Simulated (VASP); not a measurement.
# CrCl3 (R-3) in VASP: single point with r2SCAN

Aim: the single point of CrCl3 with r2SCAN.

All numbers are computed with VASP 6.6.1; they aren't measurements. Logs are shortened: lines on timing, memory, paths and dates and some standing lists are left out, and cuts for length are marked.

**1. The cell of the first run**

Symmetry: R-3, No. 148, trigonal system. The conventional cell has a = 5.996 Å, b = 5.996 Å, c = 17.885 Å, α = 90.00°, β = 90.00°, γ = 120.00°. Cr (site symmetry 3) has 6 Cl at 2.35 Å within 3.1 Å. Within 3.2 Å of Cl (site symmetry 1) lie 2 Cr at 2.35 Å and 1 Cl at 3.18 Å.

**2. Single point, r2SCAN, collinear spin, ferromagnetic start**

File POSCAR:

```
CrCl3
1.0
    2.9980550308      1.7309278791      5.9617363935
   -2.9980550308      1.7309278791      5.9617363935
    0.0000000000     -3.4618557582      5.9617363935
Cr Cl
2 6
Direct
    0.3334694100      0.3334694100      0.3334694100
    0.6665305900      0.6665305900      0.6665305900
    0.9256246800      0.2810078000      0.5693459200
    0.4306540800      0.0743753200      0.7189922000
    0.0743753200      0.7189922000      0.4306540800
    0.2810078000      0.5693459200      0.9256246800
    0.7189922000      0.4306540800      0.0743753200
    0.5693459200      0.9256246800      0.2810078000
```

File INCAR.step1:

```
PREC = Accurate ; ENCUT = 520
ISMEAR = -1 ; SIGMA = 0.01
LREAL = F ; LASPH = T
NELM = 150 ; ISPIN = 2
MAGMOM = 3 3 0 0 0 0 0 0 ; LMAXMIX = 4
NBANDS = 47 ; GGA = PE
ALGO = Normal ; EDIFF = 1E-4
LWAVE = T ; LCHARG = F
```

File INCAR.step2:

```
PREC = Accurate ; ENCUT = 520
EDIFF = 1E-6 ; ISMEAR = -1
SIGMA = 0.01 ; LREAL = F
LASPH = T ; NELM = 150
ALGO = Normal ; ISIF = 2
LWAVE = F ; LCHARG = F
ISPIN = 2 ; MAGMOM = 3 3 0 0 0 0 0 0
LORBIT = 11 ; LMAXMIX = 4
METAGGA = R2SCAN ; LMIXTAU = T
NBANDS = 47 ; ISTART = 1
```

File KPOINTS:

```
regular mesh
0
Gamma
  4 4 4
```

Potentials or basis: VASP PAW PBE potentials, release 64 (Cr_pv, Cl).

Run with:

```
cat potpaw_PBE.64/Cr_pv/POTCAR potpaw_PBE.64/Cl/POTCAR > POTCAR
cp INCAR.step1 INCAR
mpirun -np 1 vasp_std > vasp.out
cp INCAR.step2 INCAR
mpirun -np 1 vasp_std > vasp.out
```

OUTCAR:

```text
PREC = Accurate
   ENCUT = 520
   EDIFF = 1E-6
   ISMEAR = -1
   LREAL = F
   LASPH = T
   NELM = 150
   ISIF = 2
   ISPIN = 2
   LORBIT = 11
   METAGGA = R2SCAN
   ISTART = 1

 ion  position               nearest neighbor table
   1  0.333  0.333  0.333-   5 2.35   4 2.35   7 2.35   8 2.35   3 2.35   6 2.35
   2  0.667  0.667  0.667-   3 2.35   8 2.35   6 2.35   4 2.35   5 2.35   7 2.35
   3  0.926  0.281  0.569-   2 2.35   1 2.35
   4  0.431  0.074  0.719-   1 2.35   2 2.35
   5  0.074  0.719  0.431-   1 2.35   2 2.35
   6  0.281  0.569  0.926-   2 2.35   1 2.35
   7  0.719  0.431  0.074-   1 2.35   2 2.35
   8  0.569  0.926  0.281-   2 2.35   1 2.35

  LATTYP: Found a trigonal (rhomboedric) cell.
 ALAT       =     6.8939644702
 COS(alpha) =     0.6217568126

  Lattice vectors:

 A1 = (   2.9980550308,   1.7309278791,   5.9617363935)
 A2 = (  -2.9980550308,   1.7309278791,   5.9617363935)
 A3 = (   0.0000000000,  -3.4618557582,   5.9617363935)

Analysis of symmetry for initial positions (statically):
=====================================================================
 Subroutine PRICEL returns:
 Original cell was already a primitive cell.

 Routine SETGRP: Setting up the symmetry group for a
 trigonal (rhombohedral) supercell.

 Subroutine GETGRP returns: Found  6 space group operations
 (whereof  6 operations were pure point group operations)
 out of a pool of 12 trial point group operations.

The static configuration has the point symmetry S_6 .

Analysis of symmetry for dynamics (positions and initial velocities):
=====================================================================
 Subroutine PRICEL returns:
 Original cell was already a primitive cell.

 Routine SETGRP: Setting up the symmetry group for a
 trigonal (rhombohedral) supercell.

 Subroutine GETGRP returns: Found  6 space group operations
 (whereof  6 operations were pure point group operations)
 out of a pool of 12 trial point group operations.

The dynamic configuration has the point symmetry S_6 .

Analysis of structural, dynamic, and magnetic symmetry:
=====================================================================
 Subroutine PRICEL returns:
 Original cell was already a primitive cell.

 Routine SETGRP: Setting up the symmetry group for a
 trigonal (rhombohedral) supercell.

 Subroutine GETGRP returns: Found  6 space group operations
 (whereof  6 operations were pure point group operations)
 out of a pool of 12 trial point group operations.

The overall configuration has the point symmetry S_6 .

 Subroutine INISYM returns: Found  6 space group operations
 (whereof  6 operations are pure point group operations),
 and found     1 'primitive' translations

----------------------------------------------------------------------------------------

                                     Primitive cell

  volume of cell :     185.6276

  direct lattice vectors                    reciprocal lattice vectors
     2.998055031  1.730927879  5.961736393     0.166774791  0.096287470  0.055912122
    -2.998055031  1.730927879  5.961736393    -0.166774791  0.096287470  0.055912122
     0.000000000 -3.461855758  5.961736393     0.000000000 -0.192574941  0.055912122

  length of vectors
     6.893964470  6.893964470  6.893964470     0.200527487  0.200527487  0.200527487

  position of ions in fractional coordinates (direct lattice)
     0.333469410  0.333469410  0.333469410
     0.666530590  0.666530590  0.666530590
     0.925624680  0.281007800  0.569345920
     0.430654080  0.074375320  0.718992200
     0.074375320  0.718992200  0.430654080
     0.281007800  0.569345920  0.925624680
     0.718992200  0.430654080  0.074375320
[... 48 lines left out ...]
  0.500000  0.500000  0.000000      3.000000
  0.250000  0.250000  0.250000      2.000000
  0.500000  0.250000  0.250000      6.000000
 -0.250000  0.250000  0.250000      6.000000
  0.500000  0.500000  0.250000      6.000000
 -0.250000  0.500000  0.250000      6.000000
  0.500000  0.500000  0.500000      1.000000
   k-points           NKPTS =     14   k-points in BZ     NKDIM =     14   number of bands    NBANDS=     47
   number of dos      NEDOS =    301   number of ions     NIONS =      8
   total plane-waves  NPLWV = 157464
   dimension x,y,z NGX =    54 NGY =   54 NGZ =   54
   dimension x,y,z NGXF=   108 NGYF=  108 NGZF=  108
   ions per type =               2   6
   NGX,Y,Z   is equivalent  to a cutoff of  13.02, 13.02, 13.02 a.u.
   NGXF,Y,Z  is equivalent  to a cutoff of  26.04, 26.04, 26.04 a.u.
 SYSTEM =  unknown system
   PREC   = accura    normal or accurate (medium, high low for compatibility)
   ISTART =      1    job   : 0-new  1-cont  2-samecut
   ICHARG =      0    charge: 1-file 2-atom 10-const
   ISPIN  =      2    spin polarized calculation?
   LNONCOLLINEAR =      F non collinear calculations
   LSORBIT =      F    spin-orbit coupling
   LASPH  =      T    aspherical Exc in radial PAW
   ENCUT  =  520.0 eV  38.22 Ry    6.18 a.u.  12.82 12.82 12.82*2*pi/ulx,y,z
   NELM   =    150;   NELMIN=  2; NELMDL=  0     # of ELM steps
   EDIFF  = 0.1E-05   stopping-criterion for ELM
   LREAL  =      F    real-space projection
   EDIFFG = 0.1E-04   stopping-criterion for IOM
   NSW    =      0    number of steps for IOM
   IBRION =     -1    ionic relax: 0-MD 1-quasi-New 2-CG
   NFREE  =      0    steps in history (QN), initial steepest desc. (CG)
   ISIF   =      2    stress and relaxation
   ISYM   =      2    0-nonsym 1-usesym 2-fastsym
   POTIM  = 0.5000    time-step for ionic-motion
   TEBEG  =    0.0;   TEEND  =   0.0 temperature during run
   PSTRESS=    0.0 pullay stress
   NELECT =      66.0000    total number of electrons
   NUPDOWN=      -1.0000    fix difference up-down
   EMIN   =  10.00;   EMAX   =-10.00  energy-range for DOS
   EFERMI =   0.00;   METHOD = LEGACY
   ISMEAR =    -1;   SIGMA  =   0.01  broadening in eV -4-tet -1-fermi 0-gaus
   EFERMI_NEDOS =   21; number of points for ismear=-14 and -15
   IALGO  =     38    algorithm
   IMIX   =      4    mixing-type and parameters
     AMIX     =   0.40;   BMIX     =  1.00
     AMIX_MAG =   1.60;   BMIX_MAG =  1.00
  volume/ion in A,a.u.               =      23.20       156.58
  Fermi-wavevector in a.u.,A,eV,Ry     =   1.159779  2.191665 18.301027  1.345088
  Thomas-Fermi vector in A             =   2.296368
   LORBIT       =     11    0 simple, 1 ext, 2 COOP (PROOUT), +10 PAW based schemes
   METAGGA = R2SCAN    functional components
   LHFCALC =     F    Hartree Fock is set to
   AEXX    =    0.0000 exact exchange contribution
   IVDW    =     0    specifies the selected vdW correction
   LEPSILON=     F    determine dielectric tensor
   LRPA    =     F    only Hartree local field effects (RPA)
 spin polarized calculation
  energy-cutoff  :      520.00
  volume of cell :      185.63
 maximum number of plane-waves:      5028
 NGX is ok and might be reduce to    54
   NGX = 25   NGY = 25   NGZ = 25

 number of electron      66.0000002 magnetization       6.0000002

 Free energy of the ion-electron system (eV)
  ---------------------------------------------------
  ext. energy  EPLUGINS =         0.00000000
  ---------------------------------------------------
  free energy    TOTEN  =       -78.44660369 eV

  energy without entropy =      -78.44660369  energy(sigma->0) =      -78.44660369

 E-fermi :   1.3015     XC(G=0):  -9.2587

 val. band max:        1.0472295252   @ k =   0.5000  -0.0000   0.0000
 cond. band min:       3.0642013154   @ k =   0.5000  -0.0000   0.0000
 fundamental gap:      2.0169717902
 Fermi energy:         1.3015223661

 spin component 1

 k-point     1 :       0.0000    0.0000    0.0000
  band No.  band energies     occupation
      1     -44.5183      1.00000
      2     -44.5183      1.00000
      3     -44.5110      1.00000
      4     -44.5069      1.00000
      5     -44.5038      1.00000
      6     -44.5038      1.00000
[... 661 lines left out ...]
     44       9.4937      0.00000
     45       9.6546      0.00000
 Fermi energy:         1.3015223661

 spin component 2

 k-point     1 :       0.0000    0.0000    0.0000
  band No.  band energies     occupation
      1     -40.7139      1.00000
      2     -40.7139      1.00000
      3     -40.7023      1.00000
      4     -40.6961      1.00000
      5     -40.6948      1.00000
      6     -40.6948      1.00000
[... 661 lines left out ...]
     44      10.2160      0.00000
     45      10.2719      0.00000
 [bands above 45 left out]

------------------------ aborting loop because EDIFF is reached ----------------------------------------

  FORCE on cell =-STRESS in cart. coord.  units (eV):
  Direction    XX          YY          ZZ          XY          YZ          ZX
  --------------------------------------------------------------------------------------
  -------------------------------------------------------------------------------------
  Total        0.0518590      0.0518590     -0.0834311     -0.0000006      0.0000000     -0.0000000
  in kB        0.4476025      0.4476025     -0.7201054     -0.0000048      0.0000000     -0.0000000
  external PRESSURE =       0.0583665 kB  Pullay stress =       0.0000000 kB

 VOLUME and BASIS-vectors are now :
 -----------------------------------------------------------------------------
  energy-cutoff  :      520.00
  volume of cell :      185.63
      direct lattice vectors                 reciprocal lattice vectors
     2.998055031  1.730927879  5.961736393     0.166774791  0.096287470  0.055912122
    -2.998055031  1.730927879  5.961736393    -0.166774791  0.096287470  0.055912122
     0.000000000 -3.461855758  5.961736393     0.000000000 -0.192574941  0.055912122

 POSITION                                       TOTAL-FORCE (eV/Angst)
 -----------------------------------------------------------------------------------
      0.00000      0.00000      5.96417         0.000000      0.000000     -0.009551
      0.00000      0.00000     11.92104         0.000000      0.000000      0.009551
      1.93260      0.11760     10.58792         0.002428      0.004384      0.013506
      1.06814     -1.61488      7.29729         0.005011      0.000089     -0.013506
     -1.93260     -0.11760      7.29729        -0.002428     -0.004384     -0.013506
     -0.86445     -1.73248     10.58792         0.002582     -0.004295      0.013506
      0.86445      1.73248      7.29729        -0.002582      0.004295     -0.013506
     -1.06814      1.61488     10.58792        -0.005011     -0.000089      0.013506
 -----------------------------------------------------------------------------------
    total drift:                                0.000000      0.000000     -0.000000

  FREE ENERGIE OF THE ION-ELECTRON SYSTEM (eV)
  ---------------------------------------------------
  free  energy   TOTEN  =       -78.4466036948 eV

  energy  without entropy=      -78.4466036948  energy(sigma->0) =      -78.44660369

 total charge

# of ion       s       p       d       tot
------------------------------------------
    1        0.377   6.266   3.953  10.596
    2        0.377   6.266   3.953  10.596
    3        1.612   3.557   0.000   5.169
    4        1.612   3.557   0.000   5.169
    5        1.612   3.557   0.000   5.169
    6        1.612   3.557   0.000   5.169
    7        1.612   3.557   0.000   5.169
    8        1.612   3.557   0.000   5.169
--------------------------------------------------
tot         10.426  33.874   7.906  52.205

 magnetization (x)

# of ion       s       p       d       tot
------------------------------------------
    1        0.031   0.030   2.855   2.916
    2        0.031   0.030   2.855   2.916
    3       -0.000  -0.026   0.000  -0.026
    4       -0.000  -0.026   0.000  -0.026
    5       -0.000  -0.026   0.000  -0.026
    6       -0.000  -0.026   0.000  -0.026
    7       -0.000  -0.026   0.000  -0.026
    8       -0.000  -0.026   0.000  -0.026
--------------------------------------------------
tot          0.062  -0.093   5.709   5.679
```

Wall time 22 min (1 thread of AMD EPYC 7R13 (Zen 3), shared host); peak memory 0.63 GiB.

Results:

```yaml
Free_energy: -78.4466 eV
Pressure: 0.0 GPa
Largest_force: 0.014 eV/Å
Band_gap_on_the_k_mesh: 2.02 eV
Net_moment: 6.00 μB per cell
Site_moments: Cr +2.92; Cl -0.03 μB
Valence_electrons_inside_the_program's_atomic_spheres: Cr 10.60; Cl 5.17
```

Forces in eV/Å, atoms in the order of the input:
```
Cr   0.000  0.000 -0.010
Cr   0.000  0.000  0.010
Cl   0.002  0.004  0.014
Cl   0.005  0.000 -0.014
Cl  -0.002 -0.004 -0.014
Cl   0.003 -0.004  0.014
Cl  -0.003  0.004 -0.014
Cl  -0.005  0.000  0.014
```

Levels at points of the mesh, in eV from the valence-band top:
Spin up:
```csv
k point,band 34,band 35,band 36,band 37,band 38,band 39
"(0.00, 0.00, 0.00)",-0.53,-0.31,-0.31,2.02,2.02,2.56
"(0.50, 0.00, 0.00)",-0.41,-0.35,0.00,2.02,2.02,2.49
"(0.50, 0.50, 0.00)",-0.34,-0.25,-0.06,2.02,2.02,2.41
"(0.50, 0.50, 0.50)",-0.40,-0.29,-0.29,2.02,2.02,2.45
```
Spin down:
```tsv
k point	band 28	band 29	band 30	band 31	band 32	band 33
(0.00, 0.00, 0.00)	-1.00	-0.90	-0.90	3.35	3.35	3.46
(0.50, 0.00, 0.00)	-1.23	-1.08	-0.91	3.10	3.20	3.52
(0.50, 0.50, 0.00)	-1.29	-1.14	-0.93	3.13	3.22	3.47
(0.50, 0.50, 0.50)	-1.22	-0.96	-0.96	3.36	3.36	3.48
```

Caveat: the PAW data sets were made with another functional, which shifts forces and pressure a little; the run started ferromagnetic, and an antiferromagnetic order may lie lower in energy. A k mesh can miss the band edges.
